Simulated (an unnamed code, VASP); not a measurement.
# ScCu: VASP beside the unnamed code

One calculation is typed for both programs; each brings its own data sets. How far apart do they land? The cell is taken from a series of runs on this material, whose earlier steps may have relaxed, scaled, displaced or heated it; both programs get it as it stands.

Calculated with the unnamed code; plane waves, with VASP 6.6.1 beside it; PBE.

## (1) Set-up

It takes space group Pm-3m (No. 221, cubic). Conventional cell: a = 3.256 Å, b = 3.256 Å, c = 3.256 Å, α = 90.00°, β = 90.00°, γ = 90.00°. Nearest to Sc lie 8 Cu at 2.82 Å. Nearest to Cu lie 8 Sc at 2.82 Å. Farther neighbours are not listed.

As a file:

```cif
data_structure
_symmetry_space_group_name_H-M 'P 1'
_symmetry_Int_Tables_number 1
_cell_length_a 3.2560
_cell_length_b 3.2560
_cell_length_c 3.2560
_cell_angle_alpha 90.000
_cell_angle_beta 90.000
_cell_angle_gamma 90.000
_cell_volume 34.52
loop_
_atom_site_label
_atom_site_type_symbol
_atom_site_fract_x
_atom_site_fract_y
_atom_site_fract_z
_atom_site_occupancy
Sc1 Sc 0.50000 0.50000 0.50000 1
Cu2 Cu 0.00000 0.00000 0.00000 1
```

## (2) VASP: single point, PBE

With cell and atoms fixed, the geometry can't cause a difference; cores, projectors, grids and the points listed under the comparison can.

Lines of VASP's logs that name or quote its potential files are left out.

Contents of INCAR:

```
SYSTEM = ScCu
ALGO = Normal
EDIFF = 1E-6
ENCUT = 520
GGA = PE
ISIF = 2
ISMEAR = -1
ISPIN = 2
LASPH = .True.
LCHARG = .True.
LELF = .True.
LMAXMIX = 4
LORBIT = 11
LREAL = .False.
LVHAR = .True.
LWAVE = .False.
MAGMOM = 0 0.245
NBANDS = 22
NELM = 150
NUPDOWN = 0.245
PREC = Accurate
SIGMA = 0.1
```

Contents of POSCAR:

```
ScCu
1.0
    3.2560000000      0.0000000000      0.0000000000
    0.0000000000      3.2560000000      0.0000000000
    0.0000000000      0.0000000000      3.2560000000
Sc Cu
1 1
Direct
    0.5000000000      0.5000000000      0.5000000000
    0.0000000000      0.0000000000      0.0000000000
```

Contents of KPOINTS:

```
k-points
0
Gamma
  7 7 7
  0 0 0
```

PAW data sets: Sc_sv and Cu (PBE family, release 64).

On the command line:

```console
$ mpirun -np 1 vasp_std > vasp.out
```

Numbers of over 12 decimals in the logs are rounded to 6 here.

The program printed:

```text
[banner, memory and clock lines left out]
POSCAR found type information on POSCAR ScCu
 POSCAR found :  2 types and       2 ions
 LDA part: xc-table for (Slater+PW92), standard interpolation
 POSCAR, INCAR and KPOINTS ok, starting setup
 FFT: planning ... GRIDC
 FFT: planning ... GRID_SOFT
 FFT: planning ... GRID
 WAVECAR not read
 entering main loop
N       E                     dE             d eps       ncg     rms          rms(c)
DAV:   1     0.202832706226E+03    0.20283E+03   -0.10631E+04  1848   0.131E+03
DAV:   2    -0.259409498369E+01   -0.20543E+03   -0.19767E+03  1760   0.335E+02
DAV:   3    -0.123194804091E+02   -0.97254E+01   -0.94707E+01  2074   0.932E+01
DAV:   4    -0.124937927660E+02   -0.17431E+00   -0.17424E+00  2254   0.132E+01
DAV:   5    -0.124962235130E+02   -0.24307E-02   -0.24307E-02  2262   0.138E+00    0.119E+01
DAV:   6    -0.121382339647E+02    0.35799E+00   -0.15703E+01  2138   0.802E+01    0.753E+00
DAV:   7    -0.105716415451E+02    0.15666E+01   -0.42302E+00  2226   0.373E+01    0.151E+00
DAV:   8    -0.105409885595E+02    0.30653E-01   -0.16537E-01  2756   0.347E+00    0.104E+00
DAV:   9    -0.105377144708E+02    0.32741E-02   -0.11102E-01  2358   0.662E+00    0.762E-01
DAV:  10    -0.105260231933E+02    0.11691E-01   -0.29406E-02  2402   0.329E+00    0.589E-02
DAV:  11    -0.105261343766E+02   -0.11118E-03   -0.68053E-04  2692   0.260E-01    0.423E-02
DAV:  12    -0.105261098947E+02    0.24482E-04   -0.44652E-05  2576   0.120E-01    0.153E-02
DAV:  13    -0.105261049261E+02    0.49686E-05   -0.15079E-05  2884   0.598E-02    0.301E-03
DAV:  14    -0.105261051002E+02   -0.17404E-06   -0.85564E-07  1142   0.779E-03
   1 F= -.10526105E+02 E0= -.10494493E+02  d E =-.632251E-01  mag=     0.2450
```

Parts of OUTCAR (step 2):

```text
 ion  position               nearest neighbor table
   1  0.500  0.500  0.500-   2 2.82   2 2.82   2 2.82   2 2.82   2 2.82   2 2.82   2 2.82   2 2.82

   2  0.000  0.000  0.000-   1 2.82   1 2.82   1 2.82   1 2.82   1 2.82   1 2.82   1 2.82   1 2.82

The overall configuration has the point symmetry O_h .

----------------------------------------------------------------------------------------

  volume of cell :      34.5186

  direct lattice vectors                    reciprocal lattice vectors
     3.256000000  0.000000000  0.000000000     0.307125307  0.000000000  0.000000000
     0.000000000  3.256000000  0.000000000     0.000000000  0.307125307  0.000000000
     0.000000000  0.000000000  3.256000000     0.000000000  0.000000000  0.307125307

 Following reciprocal coordinates:
            Coordinates               Weight
  0.000000  0.000000  0.000000      1.000000
  0.142857  0.000000  0.000000      6.000000
  0.285714  0.000000  0.000000      6.000000
  0.428571  0.000000  0.000000      6.000000
  0.142857  0.142857  0.000000     12.000000
  0.285714  0.142857  0.000000     24.000000
  0.428571  0.142857  0.000000     24.000000
  0.285714  0.285714  0.000000     12.000000
  0.428571  0.285714  0.000000     24.000000
  0.428571  0.428571  0.000000     12.000000
  0.142857  0.142857  0.142857      8.000000
  0.285714  0.142857  0.142857     24.000000
  0.428571  0.142857  0.142857     24.000000
  0.285714  0.285714  0.142857     24.000000
  0.428571  0.285714  0.142857     48.000000
  0.428571  0.428571  0.142857     24.000000
[...]
3     -22.6714      1.00000
      4     -22.6682      1.00000
      5       0.2968      1.00000
      6       2.0421      1.00000
      7       2.1066      1.00000
      8       2.3772      1.00000
      9       2.4018      1.00000
     10       2.4962      1.00000
     11       5.5658      0.22798
     12       6.1613      0.00076
     13       7.2322      0.00000
     14       7.3337      0.00000
     15       8.2046      0.00000
     16      10.5951      0.00000
     17      13.3939      0.00000
     18      13.6468      0.00000
     19      18.7349      0.00000
     20      19.4120      0.00000
     21      20.9527      0.00000
     22      21.0266      0.00000

 k-point    13 :       0.4286    0.1429    0.1429
  band No.  band energies     occupation
      1     -44.0966      1.00000
      2     -22.8506      1.00000
      3     -22.6635      1.00000
      4     -22.6611      1.00000
      5       1.2994      1.00000
      6       2.0462      1.00000
      7       2.1436      1.00000
      8       2.3194      1.00000
      9       2.4600      1.00000
     10       2.8303      1.00000
     11       4.1005      1.00000
     12       6.2943      0.00020
     13       6.6422      0.00001
     14       7.5954      0.00000
     15       8.3365      0.00000
     16       9.8810      0.00000
     17      14.5559      0.00000
     18      14.9255      0.00000
     19      17.1484      0.00000
     20      17.5263      0.00000
     21      20.7347      0.00000
     22      20.9159      0.00000

 k-point    14 :       0.2857    0.2857    0.1429
  band No.  band energies     occupation
      1     -44.0950      1.00000
      2     -22.7668      1.00000
      3     -22.7595      1.00000
      4     -22.6604      1.00000
      5       0.9755      1.00000
      6       2.0377      1.00000
      7       2.2902      1.00000
      8       2.3461      1.00000
      9       2.3612      1.00000
     10       2.4285      1.00000
     11       5.6926      0.07669
     12       5.9091      0.00945
     13       7.0524      0.00000
     14       7.5291      0.00000
     15       7.9540      0.00000
     16      10.8639      0.00000
     17      12.0919      0.00000
     18      14.2503      0.00000
     19      16.7535      0.00000
     20      19.6035      0.00000
     21      19.8810      0.00000
     22      21.1549      0.00000

 k-point    15 :       0.4286    0.2857    0.1429
  band No.  band energies     occupation
      1     -44.0880      1.00000
      2     -22.8369      1.00000
      3     -22.7536      1.00000
      4     -22.6530      1.00000
      5       1.5664      1.00000
      6       1.9010      1.00000
      7       2.2461      1.00000
      8       2.3112      1.00000
      9       2.4209      1.00000
     10       3.0735      1.00000
     11       4.5990      0.99979
     12       5.9996      0.00384
     13       6.8866      0.00000
     14       8.0246      0.00000
     15       8.1899      0.00000
     16       9.9943      0.00000
     17      12.6747      0.00000
     18      14.7778      0.00000
     19      15.2009      0.00000
     20      17.9729      0.00000
     21      19.5773      0.00000
     22      22.3173      0.00000

------------------------ aborting loop because EDIFF is reached ----------------------------------------

  FORCE on cell =-STRESS in cart. coord.  units (eV):
  Direction    XX          YY          ZZ          XY          YZ          ZX
  --------------------------------------------------------------------------------------
  augment   123.73758   123.73758   123.73758    -0.00000     0.00000     0.00000
  -------------------------------------------------------------------------------------
  Total        0.1995745      0.1995745      0.1995745      0.0000000      0.0000000      0.0000000
  in kB        9.2632296      9.2632296      9.2632296      0.0000000      0.0000000      0.0000000
  external PRESSURE =       9.2632296 kB  Pullay stress =       0.0000000 kB

 VOLUME and BASIS-vectors are now :
 -----------------------------------------------------------------------------
  energy-cutoff  :      520.00
  volume of cell :       34.52
      direct lattice vectors                 reciprocal lattice vectors
     3.256000000  0.000000000  0.000000000     0.307125307  0.000000000  0.000000000
     0.000000000  3.256000000  0.000000000     0.000000000  0.307125307  0.000000000
     0.000000000  0.000000000  3.256000000     0.000000000  0.000000000  0.307125307

 POSITION                                       TOTAL-FORCE (eV/Angst)
 -----------------------------------------------------------------------------------
      1.62800      1.62800      1.62800         0.000000      0.000000      0.000000
      0.00000      0.00000      0.00000         0.000000      0.000000      0.000000
 -----------------------------------------------------------------------------------
    total drift:                                0.000000      0.000000     -0.000000

  FREE ENERGIE OF THE ION-ELECTRON SYSTEM (eV)
  ---------------------------------------------------
  free  energy   TOTEN  =       -10.5261051002 eV

  energy  without entropy=      -10.4628799653  energy(sigma->0) =      -10.49449253

 total charge
# of ion       s       p       d       tot
------------------------------------------
    1        2.251   6.148   0.998   9.397
    2        0.532   0.340   9.097   9.969
--------------------------------------------------
tot          2.783   6.488  10.095  19.366

 magnetization (x)
# of ion       s       p       d       tot
------------------------------------------
    1        0.006   0.012   0.095   0.113
    2        0.002   0.022   0.020   0.044
--------------------------------------------------
tot          0.008   0.034   0.115   0.157

[... 5 further parts left out ...]
```

The run ends at a pressure of 0.93 GPa.

## (3) the unnamed code: single point, PBE

The unnamed code runs on its default PAW (the set named soft_2) files.

The same cell, functional, mesh and smearing now go to the unnamed code.

Contents of input.yaml:

```yaml
crystal:
  lattice:
    - [3.256, 0.0, 0.0]
    - [0.0, 3.256, 0.0]
    - [0.0, 0.0, 3.256]
  atoms:
    - { symbol: Sc, position: [0.5, 0.5, 0.5] }
    - { symbol: Cu, position: [0.0, 0.0, 0.0], spin: 0.245 }
magnetization:
  spin_polarized: true
  initial_magnetization: 0.245
  spin_locking: { lock_magnetization: hard }
kpoints:
  mp_grid: { grid: [7, 7, 7] }
hamiltonian:
  xc: pbe
scf:
  occupations: { method: fermi_dirac, width: 0.1 }
  max_iter: 120
  convergence: { dr2_threshold: 1.0e-08 }
basis:
  ecutwfc: 420.0
```

On the command line:

```console
$ dft run input.yaml --threads 1 --pin off --max-ram 2048MiB --backend cpu --events-out ev --progress --plain --runs-dir out
```

The program printed:

```text
Engine: dft, x86_64-unknown-linux-gnu
Pseudopotentials: kind: paw
Pseudopotential: Sc, paw, valence charge 11, recommended cutoff 420 eV (normal), Sc.paw
Pseudopotential: Cu, paw, valence charge 19, recommended cutoff 420 eV (normal), Cu.paw
Functional definition: PBE
  parameter kappa = 0.804
  parameter beta = 0.066725
  exchange = pbe_x(kappa = kappa, mu = beta*pi^2/3)
  correlation = pbe_c(beta = beta)
Crystal: 2 atoms, lattice volume = 34.519 Å³
Basis set: ecut = 420 eV, 691 PW (Γ)
Bands: 20, of which v1, the nominal top of the filled ones, is band 15 counted from 1 (14 counted from 0)
Symmetry: 48 space group operations
Space group: Pm-3m (ITA 221), of the structure as read, at distance tolerance 3.3e-5 Å
Magnetic group: BNS 221.92 (UNI 1594), of the structure as read, at distance tolerance 3.3e-5 Å
k-points: 20 of 343
Non-local potential: Sc, projectors of the file, l = 0: 3, l = 1: 2, l = 2: 3, l = 3: 1
Non-local potential: Cu, projectors of the file, l = 0: 3, l = 1: 2, l = 2: 3, l = 3: 1
PAW form: soft (Blöchl's): semilocal exchange-correlation on the pseudo side does not see the compensation charge
PAW one-centre angular grid: Sc, 590 points (default); XC on 64 Gauss nodes
PAW one-centre angular grid: Cu, 590 points (default); XC on 64 Gauss nodes
Initial density: superposition of atomic densities (chi_scale 0.1, normalization cell)
Starting moments: Σ|m| = 0.245 μB on 1 of 2 sites
Initial wavefunctions: pseudopotential atomic-orbital guess
Functional: x = pbe(κ = 0.804, μ = 0.219515), c = pbe(β = 0.066725)
SCF iter   1: F=—  HF=-8764.108214 eV  |F-HF|=—  |Δ(HF+E_count)|=         —  Δρ=1.83e-1 (↑1.83e-1 ↓1.79e-1)  dr2=3.44e1  dr2_m=2.30e-3  M=0.245 μB ∫|m|=0.246 μB  β_m=0.30  ethr=3.10e-3  ⟨swp⟩=3.5  Hψ=2932  notcnv=0
preconditioner: auto → none  [metal: Δε(μ)=0.066 eV  Ē_g=4.222 eV  σ=0.100 eV  W_gap=0.16  n_scr=6 (ndim 8)  ℏωp=23.6 eV  f_vac=0.000  D(μ)=2.59/eV (n_scr^D=26)  sad-step TF]
SCF iter   2: F=—  HF=-8763.375775 eV  |F-HF|=—  |Δ(HF+E_count)|=   7.32e-1  Δρ=9.43e-2 (↑6.21e-2 ↓9.43e-2)  dr2=4.88e0  dr2_m=9.01e-2  M=0.245 μB ∫|m|=0.245 μB  β_m=0.25  ethr=3.10e-3  ⟨swp⟩=3.0  Hψ=2282  notcnv=0
SCF iter   3: F=—  HF=-8761.762638 eV  |F-HF|=—  |Δ(HF+E_count)|=    1.61e0  Δρ=3.21e-2 (↑1.33e-2 ↓3.21e-2)  dr2=4.53e-1  dr2_m=4.67e-2  M=0.245 μB ∫|m|=0.245 μB  β_m=0.39  ethr=3.10e-3  ⟨swp⟩=2.0  Hψ=1920  notcnv=0
SCF iter   4: F=—  HF=-8761.607505 eV  |F-HF|=—  |Δ(HF+E_count)|=   1.55e-1  Δρ=2.58e-2 (↑2.58e-2 ↓1.47e-2)  dr2=4.98e-1  dr2_m=1.02e-2  M=0.245 μB ∫|m|=0.245 μB  β_m=0.37  ethr=1.51e-3  ⟨swp⟩=2.8  Hψ=1849  notcnv=0
SCF iter   5: F=—  HF=-8761.554153 eV  |F-HF|=—  |Δ(HF+E_count)|=   5.34e-2  Δρ=9.79e-3 (↑9.79e-3 ↓2.27e-3)  dr2=4.32e-2  dr2_m=5.39e-3  M=0.245 μB ∫|m|=0.245 μB  β_m=0.58  ethr=1.51e-3  ⟨swp⟩=2.0  Hψ=1029  notcnv=0
SCF iter   6: F=—  HF=-8761.554174 eV  |F-HF|=—  |Δ(HF+E_count)|=   2.15e-5  Δρ=5.87e-3 (↑3.32e-3 ↓5.87e-3)  dr2=2.29e-2  dr2_m=5.19e-4  M=0.245 μB ∫|m|=0.245 μB  β_m=0.61  ethr=1.44e-4  ⟨swp⟩=2.1  Hψ=1405  notcnv=0
SCF iter   7: F=—  HF=-8761.553312 eV  |F-HF|=—  |Δ(HF+E_count)|=   8.62e-4  Δρ=4.09e-3 (↑2.61e-3 ↓4.09e-3)  dr2=1.33e-2  dr2_m=1.75e-4  M=0.245 μB ∫|m|=0.245 μB  β_m=0.81  ethr=7.64e-5  ⟨swp⟩=1.0  Hψ=872  notcnv=0
SCF iter   8: F=—  HF=-8761.552018 eV  |F-HF|=—  |Δ(HF+E_count)|=   1.29e-3  Δρ=1.78e-3 (↑1.25e-3 ↓1.78e-3)  dr2=2.86e-3  dr2_m=2.26e-5  M=0.245 μB ∫|m|=0.245 μB  β_m=0.90  ethr=4.44e-5  ⟨swp⟩=1.0  Hψ=800  notcnv=0
SCF iter   9: F=—  HF=-8761.551652 eV  |F-HF|=—  |Δ(HF+E_count)|=   3.66e-4  Δρ=3.67e-4 (↑2.86e-4 ↓3.67e-4)  dr2=1.31e-4  dr2_m=5.22e-7  M=0.245 μB ∫|m|=0.245 μB  β_m=0.95  ethr=9.53e-6  ⟨swp⟩=1.2  Hψ=811  notcnv=0
SCF iter  10: F=—  HF=-8761.551634 eV  |F-HF|=—  |Δ(HF+E_count)|=   1.82e-5  Δρ=2.53e-5 (↑2.53e-5 ↓2.47e-5)  dr2=5.58e-7  dr2_m=1.32e-9  M=0.245 μB ∫|m|=0.245 μB  β_m=0.98  ethr=4.38e-7  ⟨swp⟩=1.5  Hψ=886  notcnv=0
SCF iter  11: F=—  HF=-8761.551644 eV  |F-HF|=—  |Δ(HF+E_count)|=   9.70e-6  Δρ=1.16e-6 (↑6.95e-7 ↓1.16e-6)  dr2=5.49e-10  dr2_m=1.68e-10  M=0.245 μB ∫|m|=0.245 μB  β_m=0.99  ethr=3.33e-11  ⟨swp⟩=1.9  Hψ=2316  notcnv=0
SCF iter  12: F=—  HF=-8761.551644 eV  |F-HF|=—  |Δ(HF+E_count)|=   3.01e-9  Δρ=4.35e-6 (↑4.32e-6 ↓4.35e-6)  dr2=1.70e-8  dr2_m=7.88e-12  M=0.245 μB ∫|m|=0.245 μB  β_m=0.99  ethr=1.83e-12  ⟨swp⟩=3.0  Hψ=1903  notcnv=0
SCF iter  13: F=-8761.551644 eV  HF=-8761.551644 eV  |F-HF|=2.91e-11  |Δ(HF+E_count)|=   2.79e-9  Δρ=1.70e-7 (↑1.70e-7 ↓1.62e-7)  dr2=2.18e-11  dr2_m=2.29e-12  M=0.245 μB ∫|m|=0.245 μB  ethr=1.83e-12  ⟨swp⟩=1.0  Hψ=2386  notcnv=0
SCF 1 converged in 13 iterations: F = -8761.551644 eV  dr2 = 2.18e-11
  greatest PAW one-centre occupation: 1.000 electrons in one spin orbital (limit 2), on the Cu atom at site 1 (counted from 0), in its partial waves of l = 0
SCF converged after 13 iterations
Stability checked in part: among states of this total moment the steps that led to this state did not find it unstable. No probe was made; neither looks for a lower state of another moment (fixed_total_moment; see scf.lower_state_search)
Magnetization: 0.2450 μB (15.1225 up, 14.8775 down)
Absolute magnetization: 0.2455 μB (∫|ρ↑−ρ↓|, with the PAW one-centre terms)
Spin contamination: 0.0001 ħ² per cell (⟨S²⟩ above its minimum at these occupations)
Per-site moments (μB) at R_I (Å): [(0.100662, 1.163159), (0.052259, 1.163159)]
Free energy (F): -8761.551644 eV
Harris-Foulkes:  -8761.551644 eV  (|F-HF|=2.91e-11)
Internal energy: -8761.489064 eV  (E = F + TS)
E sigma→0 (E₀):  -8761.520354 eV
Entropy (-TS):   -0.062579 eV (-31.290 meV/atom)
Fermi energy:    12.637418 (↑ 12.707549, ↓ 12.567288) eV
--- Per-component energies (eV) ---
  E_band       = -579.675540
  E_kinetic    = 560.831893
  E_local      = -5629.166464  (includes V_loc(G=0)·N_el)
  E_nonlocal   = 467.072532
  E_hartree    = 2413.887150
  E_xc         = -194.470416
  E_vxc        = -245.458627  (∫ρ·V_xc dr)
  E_paw        = -2614.360886  (= ΣΔE_a)
  E_vpaw       = -560.729499  (= ΣTr[D̂ρ^β])
  E_aug_tail   = 0.000244  (compensation charges beyond the density's cutoff)
  E_ewald      = -3765.283118
  E_smearing   = -0.062579  (= −TS)
  E_closure    = 0.000000  (closes the sum)
  Σ components = -8761.551644   (vs F -8761.551644, Δ=0.00e0)
```

It took 2.4 s on 1 thread of Intel Xeon Platinum 8259CL at 2.50GHz (Skylake/Cascade Lake), shared host; peak memory 0.34 GiB.

The column dr2 measures how far the density is from self-consistency, as an energy; F and HF (Harris–Foulkes) agree once it is small.

## (4) Side by side

Known differences besides the potentials themselves: the data sets hold 30 valence electrons in the unnamed code (on its default PAW (the set named soft_2) files) and 22 in VASP; the cutoff is 420 eV in the unnamed code and 520 eV in VASP; site moments are counted in spheres of each program's own size. Total energies have different zeros and are not compared.

Both answers:

| quantity | unnamed code | VASP | difference |
| --- | --- | --- | --- |
| total moment, fixed by the input (μB) | 0.24 | 0.24 | 0.00 |
| moment on Sc1 (μB) | 0.10 | 0.11 | -0.01 |
| moment on Cu2 (μB) | 0.05 | 0.04 | +0.01 |

## (5) Results

* difference in moment on Sc1 (single point, PBE): -0.012 μB

In words: The difference in moment on Sc1 is -0.012 μB (single point, PBE). The data sets hold unlike numbers of valence electrons (30 in the unnamed code and 22 in VASP), so part of the differences may come from the potentials. Such differences can come from data sets, numerical settings and the points named under the comparisons, not from the functional's error against experiment.

[Lines on the potential files, build, host, timing and source positions are cut from VASP's logs without a mark.]

[Logs are printed without paths, hosts, clocks, repeated set-up lines and the standing remarks that a program may print on its own settings, such as how far it seeks lower states.]

[Hosts, paths, dates, database ids (printed as entryN), source tags and the programs' standing remarks are cut or masked in the printed files.]

[VASP runs that did not converge can be left out without a line of their own.]
